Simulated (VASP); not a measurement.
# TiRh3 (Pm-3m) in VASP: single point with r2SCAN

Aim: the single point of TiRh3 with r2SCAN.

All numbers are computed with VASP 6.6.1; they aren't measurements. Logs are shortened: lines on timing, memory, paths and dates and some standing lists are left out, and cuts for length are marked.

## 1. The cell of the first run

Symmetry: Pm-3m, No. 221, cubic system. Conventional cell: a = 3.822 Å, b = 3.822 Å, c = 3.822 Å, α = 90.00°, β = 90.00°, γ = 90.00°. Within 3.6 Å of Ti (site symmetry m-3m) lie 12 Rh at 2.70 Å. Within 3.6 Å of Rh (site symmetry 4/mmm) lie 4 Ti at 2.70 Å and 8 Rh at 2.70 Å.

## 2. Single point, r2SCAN

Input file POSCAR:

```
TiRh3
1.0
    3.8220000000      0.0000000000      0.0000000000
    0.0000000000      3.8220000000      0.0000000000
    0.0000000000      0.0000000000      3.8220000000
Ti Rh
1 3
Direct
    0.0000000000      0.0000000000      0.0000000000
    0.0000000000      0.5000000000      0.5000000000
    0.5000000000      0.0000000000      0.5000000000
    0.5000000000      0.5000000000      0.0000000000
```

Input file INCAR.step1:

```
SYSTEM = TiRh3
  ALGO = Normal
  EDIFF = 1E-5
  ENCUT = 550
  GGA = PE
  GGA_COMPAT = .False.
  ISMEAR = 0
  LASPH = .True.
  LCHARG = .False.
  LREAL = .False.
  LWAVE = .True.
  NBANDS = 36
  NELM = 120
  PREC = Accurate
  SIGMA = 0.1
```

Input file INCAR.step2:

```
SYSTEM = TiRh3
  ALGO = Normal
  EDIFF = 1E-6
  ENCUT = 550
  GGA_COMPAT = .False.
  ISIF = 2
  ISMEAR = 0
  ISTART = 1
  LASPH = .True.
  LCHARG = .False.
  LMIXTAU = .True.
  LREAL = .False.
  LWAVE = .False.
  METAGGA = R2SCAN
  NBANDS = 36
  NELM = 120
  PREC = Accurate
  SIGMA = 0.1
```

Input file KPOINTS:

```
k-points
0
Gamma
  5 5 5
  0 0 0
```

Potentials or basis: VASP PAW PBE potentials, release 64 (Ti_sv, Rh_pv).

Run with:

```
cat potpaw_PBE.64/Ti_sv/POTCAR potpaw_PBE.64/Rh_pv/POTCAR > POTCAR
cp INCAR.step1 INCAR
mpirun -np 1 vasp_std > vasp.out
cp INCAR.step2 INCAR
mpirun -np 1 vasp_std > vasp.out
```

OUTCAR:

```text
SYSTEM = TiRh3
   EDIFF = 1E-6
   ENCUT = 550
   ISIF = 2
   ISMEAR = 0
   ISTART = 1
   LASPH = .True.
   LREAL = .False.
   METAGGA = R2SCAN
   NELM = 120
   PREC = Accurate

 ion  position               nearest neighbor table
   1  0.000  0.000  0.000-   2 2.70   3 2.70   4 2.70   2 2.70   3 2.70   2 2.70   4 2.70   2 2.70
                             3 2.70   4 2.70   3 2.70   4 2.70
   2  0.000  0.500  0.500-   1 2.70   3 2.70   4 2.70   1 2.70   4 2.70   1 2.70   3 2.70   1 2.70
                             3 2.70   4 2.70   4 2.70   3 2.70
   3  0.500  0.000  0.500-   1 2.70   2 2.70   4 2.70   1 2.70   4 2.70   2 2.70   4 2.70   4 2.70
                             1 2.70   2 2.70   1 2.70   2 2.70
   4  0.500  0.500  0.000-   1 2.70   2 2.70   3 2.70   2 2.70   3 2.70   1 2.70   3 2.70   3 2.70
                             1 2.70   2 2.70   2 2.70   1 2.70

  LATTYP: Found a simple cubic cell.
 ALAT       =     3.8220000000

  Lattice vectors:

 A1 = (   3.8220000000,   0.0000000000,   0.0000000000)
 A2 = (   0.0000000000,   3.8220000000,   0.0000000000)
 A3 = (   0.0000000000,   0.0000000000,   3.8220000000)

Analysis of symmetry for initial positions (statically):
=====================================================================
 Subroutine PRICEL returns:
 Original cell was already a primitive cell.

 Routine SETGRP: Setting up the symmetry group for a
 simple cubic supercell.

 Subroutine GETGRP returns: Found 48 space group operations
 (whereof 48 operations were pure point group operations)
 out of a pool of 48 trial point group operations.

The static configuration has the point symmetry O_h .

Analysis of symmetry for dynamics (positions and initial velocities):
=====================================================================
 Subroutine PRICEL returns:
 Original cell was already a primitive cell.

 Routine SETGRP: Setting up the symmetry group for a
 simple cubic supercell.

 Subroutine GETGRP returns: Found 48 space group operations
 (whereof 48 operations were pure point group operations)
 out of a pool of 48 trial point group operations.

The dynamic configuration has the point symmetry O_h .

 Subroutine INISYM returns: Found 48 space group operations
 (whereof 48 operations are pure point group operations),
 and found     1 'primitive' translations

----------------------------------------------------------------------------------------

                                     Primitive cell

  volume of cell :      55.8306

  direct lattice vectors                    reciprocal lattice vectors
     3.822000000  0.000000000  0.000000000     0.261643119  0.000000000  0.000000000
     0.000000000  3.822000000  0.000000000     0.000000000  0.261643119  0.000000000
     0.000000000  0.000000000  3.822000000     0.000000000  0.000000000  0.261643119

  length of vectors
     3.822000000  3.822000000  3.822000000     0.261643119  0.261643119  0.261643119

  position of ions in fractional coordinates (direct lattice)
     0.000000000  0.000000000  0.000000000
     0.000000000  0.500000000  0.500000000
     0.500000000  0.000000000  0.500000000
     0.500000000  0.500000000  0.000000000

  ion indices of the primitive-cell ions
   primitive index   ion index
                 1           1
                 2           2
                 3           3
                 4           4

----------------------------------------------------------------------------------------

 KPOINTS: k-points

Automatic generation of k-mesh.
 Grid dimensions read from file:
 generate k-points for:    5    5    5

 Generating k-lattice:

  Cartesian coordinates                     Fractional coordinates (reciprocal lattice)
     0.052328624  0.000000000  0.000000000     0.200000000  0.000000000  0.000000000
     0.000000000  0.052328624  0.000000000     0.000000000  0.200000000  0.000000000
     0.000000000  0.000000000  0.052328624     0.000000000  0.000000000  0.200000000

  Length of vectors
     0.052328624  0.052328624  0.052328624

  Shift w.r.t. Gamma in fractional coordinates (k-lattice)
     0.000000000  0.000000000  0.000000000

 Subroutine IBZKPT returns following result:
 ===========================================

 Found     10 irreducible k-points:

 Following reciprocal coordinates:
            Coordinates               Weight
  0.000000  0.000000  0.000000      1.000000
  0.200000  0.000000  0.000000      6.000000
  0.400000  0.000000  0.000000      6.000000
  0.200000  0.200000  0.000000     12.000000
  0.400000  0.200000  0.000000     24.000000
  0.400000  0.400000  0.000000     12.000000
  0.200000  0.200000  0.200000      8.000000
  0.400000  0.200000  0.200000     24.000000
  0.400000  0.400000  0.200000     24.000000
  0.400000  0.400000  0.400000      8.000000
   k-points           NKPTS =     10   k-points in BZ     NKDIM =     10   number of bands    NBANDS=     36
   number of dos      NEDOS =    301   number of ions     NIONS =      4
   total plane-waves  NPLWV =  27000
   dimension x,y,z NGX =    30 NGY =   30 NGZ =   30
   dimension x,y,z NGXF=    60 NGYF=   60 NGZF=   60
   ions per type =               1   3
   NGX,Y,Z   is equivalent  to a cutoff of  13.05, 13.05, 13.05 a.u.
   NGXF,Y,Z  is equivalent  to a cutoff of  26.10, 26.10, 26.10 a.u.
 SYSTEM =  TiRh3
   PREC   = accura    normal or accurate (medium, high low for compatibility)
   ISTART =      1    job   : 0-new  1-cont  2-samecut
   ICHARG =      0    charge: 1-file 2-atom 10-const
   ISPIN  =      1    spin polarized calculation?
   LNONCOLLINEAR =      F non collinear calculations
   LSORBIT =      F    spin-orbit coupling
   LASPH  =      T    aspherical Exc in radial PAW
   ENCUT  =  550.0 eV  40.42 Ry    6.36 a.u.   7.31  7.31  7.31*2*pi/ulx,y,z
   NELM   =    120;   NELMIN=  2; NELMDL=  0     # of ELM steps
   EDIFF  = 0.1E-05   stopping-criterion for ELM
   LREAL  =      F    real-space projection
   EDIFFG = 0.1E-04   stopping-criterion for IOM
   NSW    =      0    number of steps for IOM
   IBRION =     -1    ionic relax: 0-MD 1-quasi-New 2-CG
   NFREE  =      0    steps in history (QN), initial steepest desc. (CG)
   ISIF   =      2    stress and relaxation
   ISYM   =      2    0-nonsym 1-usesym 2-fastsym
   POTIM  = 0.5000    time-step for ionic-motion
   TEBEG  =    0.0;   TEEND  =   0.0 temperature during run
   PSTRESS=    0.0 pullay stress
   NELECT =      57.0000    total number of electrons
   NUPDOWN=      -1.0000    fix difference up-down
   EMIN   =  10.00;   EMAX   =-10.00  energy-range for DOS
   EFERMI =   0.00;   METHOD = LEGACY
   ISMEAR =     0;   SIGMA  =   0.10  broadening in eV -4-tet -1-fermi 0-gaus
   EFERMI_NEDOS =   21; number of points for ismear=-14 and -15
   IALGO  =     38    algorithm
   IMIX   =      4    mixing-type and parameters
     AMIX     =   0.40;   BMIX     =  1.00
     AMIX_MAG =   1.60;   BMIX_MAG =  1.00
  volume/ion in A,a.u.               =      13.96        94.19
  Fermi-wavevector in a.u.,A,eV,Ry     =   1.648450  3.115119 36.972298  2.717387
  Thomas-Fermi vector in A             =   2.737737
   LORBIT       =      0    0 simple, 1 ext, 2 COOP (PROOUT), +10 PAW based schemes
   METAGGA = R2SCAN    functional components
   LHFCALC =     F    Hartree Fock is set to
   AEXX    =    0.0000 exact exchange contribution
   IVDW    =     0    specifies the selected vdW correction
   LEPSILON=     F    determine dielectric tensor
   LRPA    =     F    only Hartree local field effects (RPA)
 non-spin polarized calculation
 Gauss-broadening in eV      SIGMA  =   0.10
  energy-cutoff  :      550.00
  volume of cell :       55.83
 maximum number of plane-waves:      1647
 NGX is ok and might be reduce to    30
   NGX = 15   NGY = 15   NGZ = 15

 number of electron      57.0000023 magnetization

 Free energy of the ion-electron system (eV)
  ---------------------------------------------------
  ext. energy  EPLUGINS =         0.00000000
  ---------------------------------------------------
  free energy    TOTEN  =       -88.08098471 eV

  energy without entropy =      -88.05804615  energy(sigma->0) =      -88.06951543

 E-fermi :  11.1168     XC(G=0): -14.7546

 val. band max:       11.1142878313   @ k =   0.2000   0.0000   0.0000
 cond. band min:      11.1219171737   @ k =   0.4000   0.0000   0.0000
 fundamental gap:      0.0076293424
 Fermi energy:        11.1168408249

 k-point     1 :       0.0000    0.0000    0.0000
  band No.  band energies     occupation
      1     -48.2753      2.00000
      2     -36.8758      2.00000
      3     -36.8758      2.00000
      4     -36.8758      2.00000
      5     -36.5827      2.00000
      6     -36.5827      2.00000
[... 28 lines left out ...]
     35      14.9018      0.00000
     36      14.9018      0.00000

 k-point     2 :       0.2000    0.0000    0.0000
  band No.  band energies     occupation
      1     -48.2756      2.00000
      2     -36.8482      2.00000
      3     -36.8482      2.00000
      4     -36.8303      2.00000
      5     -36.5919      2.00000
      6     -36.5919      2.00000
[... 28 lines left out ...]
     35      14.5095      0.00000
     36      17.2062      0.00000

 k-point     3 :       0.4000    0.0000    0.0000
  band No.  band energies     occupation
      1     -48.2761      2.00000
      2     -36.7900      2.00000
      3     -36.7900      2.00000
      4     -36.7147      2.00000
      5     -36.6198      2.00000
      6     -36.6198      2.00000
[... 28 lines left out ...]
     35      14.4868      0.00000
     36      20.0855      0.00000

 k-point     4 :       0.2000    0.2000    0.0000
  band No.  band energies     occupation
      1     -48.2757      2.00000
      2     -36.8581      2.00000
      3     -36.8198      2.00000
      4     -36.7665      2.00000
      5     -36.6416      2.00000
      6     -36.5977      2.00000
[... 28 lines left out ...]
     35      15.2324      0.00000
     36      15.9814      0.00000

 k-point     5 :       0.4000    0.2000    0.0000
  band No.  band energies     occupation
      1     -48.2758      2.00000
      2     -36.8130      2.00000
      3     -36.7584      2.00000
      4     -36.7300      2.00000
      5     -36.6625      2.00000
      6     -36.6195      2.00000
[... 28 lines left out ...]
     35      13.8415      0.00000
     36      17.8606      0.00000

 k-point     6 :       0.4000    0.4000    0.0000
  band No.  band energies     occupation
      1     -48.2754      2.00000
      2     -36.8355      2.00000
      3     -36.7803      2.00000
      4     -36.6831      2.00000
      5     -36.6484      2.00000
      6     -36.6218      2.00000
[... 28 lines left out ...]
     35      14.7467      0.00000
     36      15.9780      0.00000

 k-point     7 :       0.2000    0.2000    0.2000
  band No.  band energies     occupation
      1     -48.2756      2.00000
      2     -36.8872      2.00000
      3     -36.7608      2.00000
      4     -36.7608      2.00000
      5     -36.6189      2.00000
      6     -36.6189      2.00000
[... 28 lines left out ...]
     35      16.3770      0.00000
     36      16.3770      0.00000

 k-point     8 :       0.4000    0.2000    0.2000
  band No.  band energies     occupation
      1     -48.2753      2.00000
      2     -36.8660      2.00000
      3     -36.7559      2.00000
      4     -36.7521      2.00000
      5     -36.6568      2.00000
      6     -36.6407      2.00000
[... 28 lines left out ...]
     35      14.0740      0.00000
     36      18.0226      0.00000

 k-point     9 :       0.4000    0.4000    0.2000
  band No.  band energies     occupation
      1     -48.2746      2.00000
      2     -36.8886      2.00000
      3     -36.8270      2.00000
      4     -36.7586      2.00000
      5     -36.7414      2.00000
      6     -36.5459      2.00000
[... 28 lines left out ...]
     35      14.6442      0.00000
     36      15.6880      0.00000

 k-point    10 :       0.4000    0.4000    0.4000
  band No.  band energies     occupation
      1     -48.2732      2.00000
      2     -36.9649      2.00000
      3     -36.8349      2.00000
      4     -36.8349      2.00000
      5     -36.8337      2.00000
      6     -36.4386      2.00000
[... 28 lines left out ...]
     35      14.7177      0.00000
     36      14.7177      0.00000

------------------------ aborting loop because EDIFF is reached ----------------------------------------

  FORCE on cell =-STRESS in cart. coord.  units (eV):
  Direction    XX          YY          ZZ          XY          YZ          ZX
  --------------------------------------------------------------------------------------
  -------------------------------------------------------------------------------------
  Total        0.2519039      0.2519039      0.2519039     -0.0000000     -0.0000000      0.0000000
  in kB        7.2289210      7.2289210      7.2289210     -0.0000000     -0.0000000      0.0000000
  external PRESSURE =       7.2289210 kB  Pullay stress =       0.0000000 kB

 VOLUME and BASIS-vectors are now :
 -----------------------------------------------------------------------------
  energy-cutoff  :      550.00
  volume of cell :       55.83
      direct lattice vectors                 reciprocal lattice vectors
     3.822000000  0.000000000  0.000000000     0.261643119  0.000000000  0.000000000
     0.000000000  3.822000000  0.000000000     0.000000000  0.261643119  0.000000000
     0.000000000  0.000000000  3.822000000     0.000000000  0.000000000  0.261643119

 POSITION                                       TOTAL-FORCE (eV/Angst)
 -----------------------------------------------------------------------------------
      0.00000      0.00000      0.00000         0.000000      0.000000      0.000000
      0.00000      1.91100      1.91100         0.000000      0.000000      0.000000
      1.91100      0.00000      1.91100         0.000000      0.000000      0.000000
      1.91100      1.91100      0.00000         0.000000      0.000000      0.000000
 -----------------------------------------------------------------------------------
    total drift:                                0.000000      0.000000     -0.000000

  FREE ENERGIE OF THE ION-ELECTRON SYSTEM (eV)
  ---------------------------------------------------
  free  energy   TOTEN  =       -88.0809847060 eV

  energy  without entropy=      -88.0580461511  energy(sigma->0) =      -88.06951543
```

Run time: 1.9 min. Hardware: 1 thread of Intel Xeon 8481C, shared host; peak memory 0.18 GiB.

Results:

* Free energy: -88.0810 eV
* Pressure: 0.7 GPa
* Band gap on the k mesh: zero (an odd number of electrons rules out a gap without spin polarisation)

Caveat: the PAW data sets were made with another functional, which shifts forces and pressure a little.
